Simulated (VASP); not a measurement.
# What goes wrong when P2W is relaxed with a bad input

Aim: see how common mistakes in a VASP relaxation show up, on P2W. The starting structure is a measured crystal structure from the Crystallography Open Database. The first relaxation on each setting starts from this cell expanded by 3 % in volume.

Main program and level: VASP 6.6.1; Kohn-Sham DFT with plane waves and PAW; PBEsol.

## 1. Set-up

It takes space group Cmc2_1 (No. 36, orthorhombic). Conventional cell: a = 3.165 Å, b = 11.160 Å, c = 4.973 Å, α = 90.00°, β = 90.00°, γ = 90.00°. Nearest to W lie 7 P at 2.48 to 2.49 Å. Nearest to P lie 1 P at 2.15 Å and 3 W at 2.49 Å. P has 1 P at 2.15 Å and 4 W at 2.48 to 2.49 Å nearest. Farther neighbours are not listed.

Coordinates:

```cif
data_structure
_symmetry_space_group_name_H-M 'P 1'
_symmetry_Int_Tables_number 1
_cell_length_a 3.1649
_cell_length_b 4.9732
_cell_length_c 5.8000
_cell_angle_alpha 90.000
_cell_angle_beta 74.167
_cell_angle_gamma 90.000
_cell_volume 87.83
loop_
_atom_site_label
_atom_site_type_symbol
_atom_site_fract_x
_atom_site_fract_y
_atom_site_fract_z
_atom_site_occupancy
W1 W 0.90686 0.50000 0.18628 1
W2 W 0.09314 0.00000 0.81372 1
P3 P 0.70200 0.30030 0.59600 1
P4 P 0.29800 0.80030 0.40400 1
P5 P 0.57010 0.61670 0.85980 1
P6 P 0.42990 0.11670 0.14020 1
```

## 2. Reference relaxation

This run starts from the cell of an earlier relaxation, which isn't shown; the restart sets up the plane waves anew.

INCAR

```
SYSTEM = P2W
PREC = Accurate
ENCUT = 450
EDIFF = 1E-06
NELM = 100
ISMEAR = 0
SIGMA = 0.05
LREAL = .FALSE.
ALGO = Normal
GGA = PS
NBANDS = 22
LASPH = .TRUE.
LORBIT = 11
LWAVE = .FALSE.
LCHARG = .FALSE.
KPAR = 8
IBRION = 2
NSW = 50
ISIF = 3
EDIFFG = -0.006
```

POSCAR

```
P2W
1.0
    3.1462286768      0.0000000000      0.0000000000
    0.0000000000      0.0000000000      4.9485622448
    1.5731143384     -5.5711029319      0.0000000000
W P
2 4
Direct
    0.9066875572      0.5004374070      0.1866248856
    0.0933124428      0.0004374070      0.8133751144
    0.7031238420      0.2994861434      0.5937523161
    0.2968761580      0.7994861434      0.4062476839
    0.5702082294      0.6170764496      0.8595835412
    0.4297917706      0.1170764496      0.1404164588
```

KPOINTS

```
Automatic mesh
0
Gamma
10 6 10
0 0 0
```

The projector-augmented-wave data sets are W and P (PBE family, release 64).

Command:

```bash
$ mpirun -np 8 vasp_std
```

Log:

```text
[banner, memory and clock lines left out]
running    8 mpi-ranks, on    1 nodes
 distrk:  each k-point on    1 cores,    8 groups
 distr:  one band on    1 cores,    1 groups

 POSCAR found type information on POSCAR W P
 POSCAR found :  2 types and       6 ions
|                                                                             |
|           W    W    AA    RRRRR   N    N  II  N    N   GGGG   !!!           |
|           W    W   A  A   R    R  NN   N  II  NN   N  G    G  !!!           |
|           W    W  A    A  R    R  N N  N  II  N N  N  G       !!!           |
|           W WW W  AAAAAA  RRRRR   N  N N  II  N  N N  G  GGG   !            |
|           WW  WW  A    A  R   R   N   NN  II  N   NN  G    G                |
|           W    W  A    A  R    R  N    N  II  N    N   GGGG   !!!           |
|                                                                             |
|     For optimal performance we recommend to set                             |
|       NCORE = 2 up to number-of-cores-per-socket                            |
|     NCORE specifies how many cores store one orbital (NPAR=cpu/NCORE).      |
|     This setting can greatly improve the performance of VASP for DFT.       |
|     The default, NCORE=1 might be grossly inefficient on modern             |
|     multi-core architectures or massively parallel machines. Do your        |
|     Unfortunately you need to use the default for GW and RPA                |
|     calculations (for HF NCORE is supported but not extensively tested      |
|     yet).                                                                   |
|                                                                             |

|                                                                             |
|               ----> ADVICE to this user running VASP <----                  |
|                                                                             |
|     You enforced a specific xc type in the INCAR file but a different       |
|     [... a line on the potential file left out ...]
|     I HOPE YOU KNOW WHAT YOU ARE DOING!                                     |
|                                                                             |

 LDA part: xc-table for (Slater+PW92), standard interpolation
 POSCAR, INCAR and KPOINTS ok, starting setup
 FFT: planning ... GRIDC
 FFT: planning ... GRID_SOFT
 FFT: planning ... GRID
 WAVECAR not read
 entering main loop
       N       E                     dE             d eps       ncg     rms          rms(c)
DAV:   1     0.101304565508E+03    0.10130E+03   -0.12833E+04  5456   0.115E+03
DAV:   2    -0.463450458647E+02   -0.14765E+03   -0.13876E+03  7050   0.249E+02
DAV:   3    -0.553401806127E+02   -0.89951E+01   -0.86782E+01  7560   0.545E+01
DAV:   4    -0.555395526994E+02   -0.19937E+00   -0.19760E+00  7294   0.871E+00
DAV:   5    -0.555443913704E+02   -0.48387E-02   -0.48317E-02  7522   0.121E+00    0.380E+01
DAV:   6    -0.539928907879E+02    0.15515E+01   -0.67644E+00  8388   0.129E+01    0.160E+01
DAV:   7    -0.537498296014E+02    0.24306E+00   -0.12304E+00  7344   0.666E+00    0.914E+00
DAV:   8    -0.536751821223E+02    0.74647E-01   -0.21932E-01  7726   0.301E+00    0.673E-01
DAV:   9    -0.536744583558E+02    0.72377E-03   -0.17249E-02  7168   0.755E-01    0.489E-01
DAV:  10    -0.536742662297E+02    0.19213E-03   -0.15755E-03  7000   0.235E-01    0.235E-01
DAV:  11    -0.536742203380E+02    0.45892E-04   -0.35756E-04  7346   0.109E-01    0.661E-02
DAV:  12    -0.536742243730E+02   -0.40350E-05   -0.63688E-05  6900   0.533E-02    0.184E-02
DAV:  13    -0.536742226532E+02    0.17198E-05   -0.48504E-06  6760   0.129E-02    0.917E-03
DAV:  14    -0.536742220167E+02    0.63649E-06   -0.14800E-06  4794   0.772E-03
   1 F= -.53674222E+02 E0= -.53673585E+02  d E =-.536742E+02
 curvature:   0.00 expect dE= 0.000E+00 dE for cont linesearch  0.000E+00
 trial: gam= 0.00000 g(F)=  0.400E-05 g(S)=  0.131E-05 ort = 0.000E+00 (trialstep = 0.100E+01)
 search vector abs. value=  0.531E-05
 reached required accuracy - stopping structural energy minimisation
```

Run time: 26 s. Hardware: 8 MPI ranks of AMD EPYC 7R43, shared host; peak memory 2.2 GiB; 3.3 min of CPU time.

Lines that name or quote the potential files are left out of all logs, and their timing lines are given in words.

OUTCAR, selected parts (step 2):

```text
ion  position               nearest neighbor table
   1  0.907  0.500  0.187-   5 2.48   5 2.48   3 2.48   6 2.48   6 2.48   4 2.48   4 2.48   2 3.23
                             2 3.23
   2  0.093  0.000  0.813-   6 2.48   6 2.48   4 2.48   5 2.48   5 2.48   3 2.48   3 2.48   1 3.23
                             1 3.23
   3  0.703  0.299  0.594-   5 2.16   1 2.48   2 2.48   2 2.48
   4  0.297  0.799  0.406-   6 2.16   2 2.48   1 2.48   1 2.48
   5  0.570  0.617  0.860-   3 2.16   1 2.48   1 2.48   2 2.48   2 2.48   6 2.93   6 2.93
   6  0.430  0.117  0.140-   4 2.16   2 2.48   2 2.48   1 2.48   1 2.48   5 2.93   5 2.93

  LATTYP: Found a base centered orthorhombic cell.
 ALAT       =     3.1462286768
 B/A-ratio  =     3.5414481935
 C/A-ratio  =     1.5728552350

 Subroutine GETGRP returns: Found  4 space group operations
 (whereof  2 operations were pure point group operations)

The static configuration has the point symmetry C_1h.
 The point group associated with its full space group is C_2v.

 Found    124 irreducible k-points:

   k-points           NKPTS =    124   k-points in BZ     NKDIM =    124   number of bands    NBANDS=     22

   dimension x,y,z NGX =    24 NGY =   36 NGZ =   40
   dimension x,y,z NGXF=    48 NGYF=   72 NGZF=   80

   ENCUT  =  450.0 eV  33.07 Ry    5.75 a.u.   5.44  8.56 10.01*2*pi/ulx,y,z

   NELECT =      32.0000    total number of electrons

 k-points in reciprocal lattice and weights: Automatic mesh
   0.00000000  0.00000000  0.00000000       0.002
   0.10000000  0.00000000  0.00000000       0.007
   0.20000000  0.00000000  0.00000000       0.007
   0.30000000  0.00000000  0.00000000       0.007
   0.40000000  0.00000000  0.00000000       0.007
   0.50000000  0.00000000  0.00000000       0.003
   0.00000000  0.16666667  0.00000000       0.003
   0.10000000  0.16666667  0.00000000       0.013
   0.20000000  0.16666667  0.00000000       0.013
[...]
0.00000000  0.33333333  0.50000000       0.003
   0.00000000  0.50000000  0.50000000       0.002

 average (electrostatic) potential at core
       1 -36.0334       2 -36.0334       3 -79.6670       4 -79.6670       5 -79.9535
       6 -79.9535

 E-fermi :   9.2840

 k-point     1 :       0.0000    0.0000    0.0000
  band No.  band energies     occupation
    ...
     12       6.7651      2.00000
     13       7.1411      2.00000
     14       7.7466      2.00000
     15       8.0177      2.00000
     16       8.3973      2.00000
     17       9.5867      0.00000
     18      10.6353      0.00000
     19      10.6495      0.00000
     20      11.3184      0.00000
     21      12.1693      0.00000
    ...

 k-point     2 :       0.1000    0.0000    0.0000
  band No.  band energies     occupation
    ...
     12       6.7010      2.00000
     13       7.0063      2.00000
     14       7.6718      2.00000
     15       8.1905      2.00000
     16       8.6439      2.00000
     17       9.9661      0.00000
     18      10.3982      0.00000
     19      11.0005      0.00000
     20      11.4130      0.00000
     21      12.0710      0.00000
    ...

 k-point     3 :       0.2000    0.0000    0.0000
  band No.  band energies     occupation
    ...
     12       6.4138      2.00000
     13       6.7036      2.00000
     14       7.2736      2.00000
     15       8.3396      2.00000
     16       9.0816      2.00000
     17      10.0901      0.00000
     18      10.3062      0.00000
     19      11.4120      0.00000
     20      11.6964      0.00000
     21      12.3699      0.00000
    ...

  Total        0.0093367     -0.0086355      0.0011107      0.0000000      0.0000000      0.0000000
  in kB        0.1724621     -0.1595106      0.0205159      0.0000000      0.0000000      0.0000000
  external PRESSURE =       0.0111558 kB  Pullay stress =       0.0000000 kB

  energy-cutoff  :      450.00
  volume of cell :       86.74
      direct lattice vectors                 reciprocal lattice vectors
     3.146228677  0.000000000  0.000000000     0.317840851  0.089748835  0.000000000
     0.000000000  0.000000000  4.948562245     0.000000000  0.000000000  0.202078897
     1.573114338 -5.571102932  0.000000000     0.000000000 -0.179497671  0.000000000

 POSITION                                       TOTAL-FORCE (eV/Angst)
 -----------------------------------------------------------------------------------
      3.14623     -1.03971      2.47645         0.000000     -0.001487     -0.000369
      1.57311     -4.53140      0.00216        -0.000000      0.001487     -0.000369
      3.14623     -3.30786      1.48203         0.000000      0.000391     -0.003552
      1.57311     -2.26325      3.95631         0.000000     -0.000391     -0.003552
      3.14623     -4.78883      3.05364         0.000000      0.003313      0.003921
      1.57311     -0.78227      0.57936        -0.000000     -0.003313      0.003921
 -----------------------------------------------------------------------------------
    total drift:                               -0.000000      0.000000      0.000655

  FREE ENERGIE OF THE ION-ELECTRON SYSTEM (eV)
  ---------------------------------------------------
  free  energy   TOTEN  =       -53.6742220167 eV

  energy  without entropy=      -53.6729484040  energy(sigma->0) =      -53.67358521

 reached required accuracy - stopping structural energy minimisation

 total charge
# of ion       s       p       d       tot
------------------------------------------
    1        0.562   0.686   4.469   5.717
    2        0.562   0.686   4.469   5.717
    3        1.030   1.454   0.000   2.484
    4        1.030   1.454   0.000   2.484
    5        1.022   1.464   0.000   2.486
    6        1.022   1.464   0.000   2.486
--------------------------------------------------
tot          5.228   7.209   8.938  21.375

[... 3 further parts left out ...]
```

The PAW data sets were made with PBE, which is usual practice but a small mismatch for other functionals. The data set W keeps the semicore shell frozen, which is cheaper and a little less accurate. The run keeps the 4 symmetry operations of its start, so it cannot find a distortion of lower symmetry.

The reference relaxation ends at 14.456 Å³ an atom.

## 3. Relaxation with too few electronic steps

A slip made on purpose: too few electronic steps. Against step 2 the input has NELM = 4 (also changed: NSW).

Edit INCAR of step 2 so:

```diff
@@ -4,3 +4,3 @@
 EDIFF = 1E-06
-NELM = 100
+NELM = 4
 ISMEAR = 0
@@ -17,3 +17,3 @@
 IBRION = 2
-NSW = 50
+NSW = 30
 ISIF = 3
```

POSCAR

```
P2W
1.0
    3.1962376816      0.0000000000      0.0000000000
    0.0000000000      0.0000000000      5.0224428065
    1.5981188408     -5.6352006229      0.0000000000
W P
2 4
Direct
    0.9068600000      0.5000000000      0.1862800000
    0.0931400000      0.0000000000      0.8137200000
    0.7020000000      0.3003000000      0.5960000000
    0.2980000000      0.8003000000      0.4040000000
    0.5701000000      0.6167000000      0.8598000000
    0.4299000000      0.1167000000      0.1402000000
```

KPOINTS is that of step 2.

Command:

```bash
$ mpirun -np 8 vasp_std
```

Log:

```text
[banner, memory and clock lines left out]
running    8 mpi-ranks, on    1 nodes
[...]
[... a notice as in an earlier step ...]

 [... a notice as in an earlier step ...]

 LDA part: xc-table for (Slater+PW92), standard interpolation
 POSCAR, INCAR and KPOINTS ok, starting setup
[...]
entering main loop
       N       E                     dE             d eps       ncg     rms          rms(c)
DAV:   1     0.984399514368E+02    0.98440E+02   -0.12718E+04  5456   0.114E+03
DAV:   2    -0.463131407796E+02   -0.14475E+03   -0.13633E+03  7038   0.246E+02
DAV:   3    -0.553795796749E+02   -0.90664E+01   -0.87207E+01  7536   0.541E+01
DAV:   4    -0.555904152493E+02   -0.21084E+00   -0.20919E+00  7488   0.885E+00
|                                                                             |
|           W    W    AA    RRRRR   N    N  II  N    N   GGGG   !!!           |
|           W    W   A  A   R    R  NN   N  II  NN   N  G    G  !!!           |
|           W    W  A    A  R    R  N N  N  II  N N  N  G       !!!           |
[...]
[... from here on, the cycles between the ionic steps are left out ...]
   2 F= -.48120455E+02 E0= -.48119288E+02  d E =0.746996E+01
[...]
|     The electronic self-consistency was not achieved in the given           |
   3 F= -.53660347E+02 E0= -.53659126E+02  d E =0.193007E+01
   4 F= -.53659434E+02 E0= -.53658179E+02  d E =0.193098E+01
   5 F= -.53659545E+02 E0= -.53658291E+02  d E =0.193087E+01
   6 F= -.53659564E+02 E0= -.53658309E+02  d E =0.193085E+01
   7 F= -.53669692E+02 E0= -.53669025E+02  d E =-.101286E-01
   8 F= -.53672502E+02 E0= -.53671631E+02  d E =-.129389E-01
   9 F= -.53673871E+02 E0= -.53673212E+02  d E =-.136820E-02
  10 F= -.53674451E+02 E0= -.53673727E+02  d E =-.194846E-02
  11 F= -.53675060E+02 E0= -.53674414E+02  d E =-.608674E-03
  12 F= -.53675072E+02 E0= -.53674439E+02  d E =-.620677E-03
  13 F= -.53675072E+02 E0= -.53674438E+02  d E =-.621469E-03
  14 F= -.53675127E+02 E0= -.53674488E+02  d E =-.548714E-04
  15 F= -.53675135E+02 E0= -.53674492E+02  d E =-.621261E-04
  16 F= -.53675142E+02 E0= -.53674503E+02  d E =-.727822E-05
 trial-energy change:   -0.000007  1 .order   -0.000007   -0.000023    0.000009
 step:   0.6075(harm=  0.6075)  dis= 0.00018  next Energy=   -53.675143 (dE=-0.843E-05)
 reached required accuracy - stopping structural energy minimisation
```

It took 2.3 min on 8 MPI ranks; peak memory 2.5 GiB.

Parts of OUTCAR (step 3):

```text
  Total        0.0227468      0.0234521      0.0286428      0.0000000      0.0000000      0.0000000
  in kB        0.4202662      0.4332977      0.5292005      0.0000000      0.0000000      0.0000000
  external PRESSURE =       0.4609215 kB  Pullay stress =       0.0000000 kB

 POSITION                                       TOTAL-FORCE (eV/Angst)
 -----------------------------------------------------------------------------------
      3.14623     -1.03948      2.47610        -0.000000     -0.002350      0.002344
      1.57311     -4.53091      0.00209         0.000000      0.002350      0.002344
      3.14623     -3.30733      1.48178         0.000000     -0.000586     -0.003258
      1.57311     -2.26306      3.95579         0.000000      0.000586     -0.003258
      3.14623     -4.78809      3.05344        -0.000000      0.003145      0.000914
      1.57311     -0.78231      0.57944         0.000000     -0.003145      0.000914
 -----------------------------------------------------------------------------------
    total drift:                               -0.000000      0.000000      0.000342

  FREE ENERGIE OF THE ION-ELECTRON SYSTEM (eV)
  ---------------------------------------------------
  free  energy   TOTEN  =       -53.6751417957 eV

  energy  without entropy=      -53.6738651718  energy(sigma->0) =      -53.67450348

[... 2 parts as in an earlier step ...]

[... 2 further parts left out ...]
[key lines of the parts left out:]
E-fermi :   9.2876
```

Logs of long relaxations may skip ionic steps without a mark.

With too few electronic steps the cell ends at 14.453 Å³ an atom, -0.02 % from the reference.

## 4. Relaxation with a cutoff far too low

A slip made on purpose: a cutoff far too low. Against step 2 the input has PREC = Normal and ENCUT = 140 (also changed: NELM).

Edit INCAR of step 3 so:

```diff
@@ -1,6 +1,6 @@
 SYSTEM = P2W
-PREC = Accurate
-ENCUT = 450
+PREC = Normal
+ENCUT = 140
 EDIFF = 1E-06
-NELM = 4
+NELM = 60
 ISMEAR = 0
@@ -17,3 +17,3 @@
 IBRION = 2
-NSW = 30
+NSW = 50
 ISIF = 3
```

POSCAR is that of step 3.

KPOINTS is that of step 3.

Command:

```bash
$ mpirun -np 8 vasp_std
```

Log:

```text
[... set-up lines as in an earlier step ...]
 entering main loop
       N       E                     dE             d eps       ncg     rms          rms(c)
DAV:   1     0.106695517656E+02    0.10670E+02   -0.58940E+03  5544   0.428E+02
DAV:   2    -0.551304992112E+02   -0.65800E+02   -0.62153E+02  7530   0.114E+02
DAV:   3    -0.574618431304E+02   -0.23313E+01   -0.22881E+01  7178   0.216E+01
DAV:   4    -0.574917223873E+02   -0.29879E-01   -0.29820E-01  7110   0.244E+00
[...]
DAV:  11    -0.545915693154E+02    0.64494E-04   -0.55664E-04  6764   0.121E-01    0.485E-02
DAV:  12    -0.545915630902E+02    0.62252E-05   -0.47977E-05  6552   0.401E-02    0.238E-02
DAV:  13    -0.545915626013E+02    0.48891E-06   -0.70238E-06  6894   0.121E-02
   1 F= -.54591563E+02 E0= -.54590195E+02  d E =-.545916E+02
[... from here on, the cycles between the ionic steps are left out ...]
   2 F= -.37716453E+02 E0= -.37716347E+02  d E =0.168751E+02
   3 F= -.55765611E+02 E0= -.55765002E+02  d E =-.117405E+01
   4 F= -.55798011E+02 E0= -.55797464E+02  d E =-.120645E+01
   5 F= -.55801633E+02 E0= -.55801107E+02  d E =-.121007E+01
   6 F= -.55835189E+02 E0= -.55834289E+02  d E =-.335559E-01
   7 F= -.55839029E+02 E0= -.55838279E+02  d E =-.373954E-01
   8 F= -.55852445E+02 E0= -.55851492E+02  d E =-.134168E-01
   9 F= -.55852460E+02 E0= -.55851499E+02  d E =-.134310E-01
  10 F= -.55853795E+02 E0= -.55852774E+02  d E =-.133535E-02
  11 F= -.55855550E+02 E0= -.55854551E+02  d E =-.309051E-02
  12 F= -.55855688E+02 E0= -.55854720E+02  d E =-.137561E-03
  13 F= -.55856439E+02 E0= -.55855458E+02  d E =-.888517E-03
  14 F= -.55856606E+02 E0= -.55855666E+02  d E =-.167247E-03
  15 F= -.55856630E+02 E0= -.55855714E+02  d E =-.191205E-03
  16 F= -.55856652E+02 E0= -.55855747E+02  d E =-.218146E-04
  17 F= -.55856658E+02 E0= -.55855749E+02  d E =-.279926E-04
  18 F= -.55856652E+02 E0= -.55855751E+02  d E =0.574517E-05
  19 F= -.55856663E+02 E0= -.55855757E+02  d E =-.486322E-05
[...]
reached required accuracy - stopping structural energy minimisation
```

Elapsed: 54 s, on 8 MPI ranks; peak memory 0.8 GiB; 7.1 min of CPU time.

Parts of OUTCAR (step 4):

```text
  Total       -0.0016880     -0.0018590      0.0106239      0.0000000      0.0000000      0.0000000
  in kB       -0.0338652     -0.0372961      0.2131440      0.0000000      0.0000000      0.0000000
  external PRESSURE =       0.0473275 kB  Pullay stress =       0.0000000 kB

 POSITION                                       TOTAL-FORCE (eV/Angst)
 -----------------------------------------------------------------------------------
      3.05204     -1.01303      2.41508        -0.000000     -0.000050     -0.001712
      1.52602     -4.43624      0.01424         0.000000      0.000050     -0.001712
      3.05204     -3.19764      1.42754         0.000000      0.000363      0.002435
      1.52602     -2.25163      3.82838        -0.000000     -0.000363      0.002435
      3.05204     -4.66425      2.96136        -0.000000      0.003773     -0.000723
      1.52602     -0.78502      0.56052         0.000000     -0.003773     -0.000723
 -----------------------------------------------------------------------------------
    total drift:                                0.000008     -0.000014     -0.000961

  FREE ENERGIE OF THE ION-ELECTRON SYSTEM (eV)
  ---------------------------------------------------
  free  energy   TOTEN  =       -55.8566627708 eV

  energy  without entropy=      -55.8548507006  energy(sigma->0) =      -55.85575674

[... 2 parts as in an earlier step ...]

[... 2 further parts left out ...]
[key lines of the parts left out:]
E-fermi :  10.5258
```

With a cutoff far too low the cell ends at 13.310 Å³ an atom, -7.93 % from the reference.

(Part 1 of 2 ends here.)

[Lines on the potential files, build, host, timing and source positions are cut from VASP's logs without a mark.]

[Logs are printed without paths, hosts, clocks, repeated set-up lines and the standing remarks that a program may print on its own settings, such as how far it seeks lower states.]

[Hosts, paths, dates, database ids (printed as entryN), source tags and the programs' standing remarks are cut or masked in the printed files.]
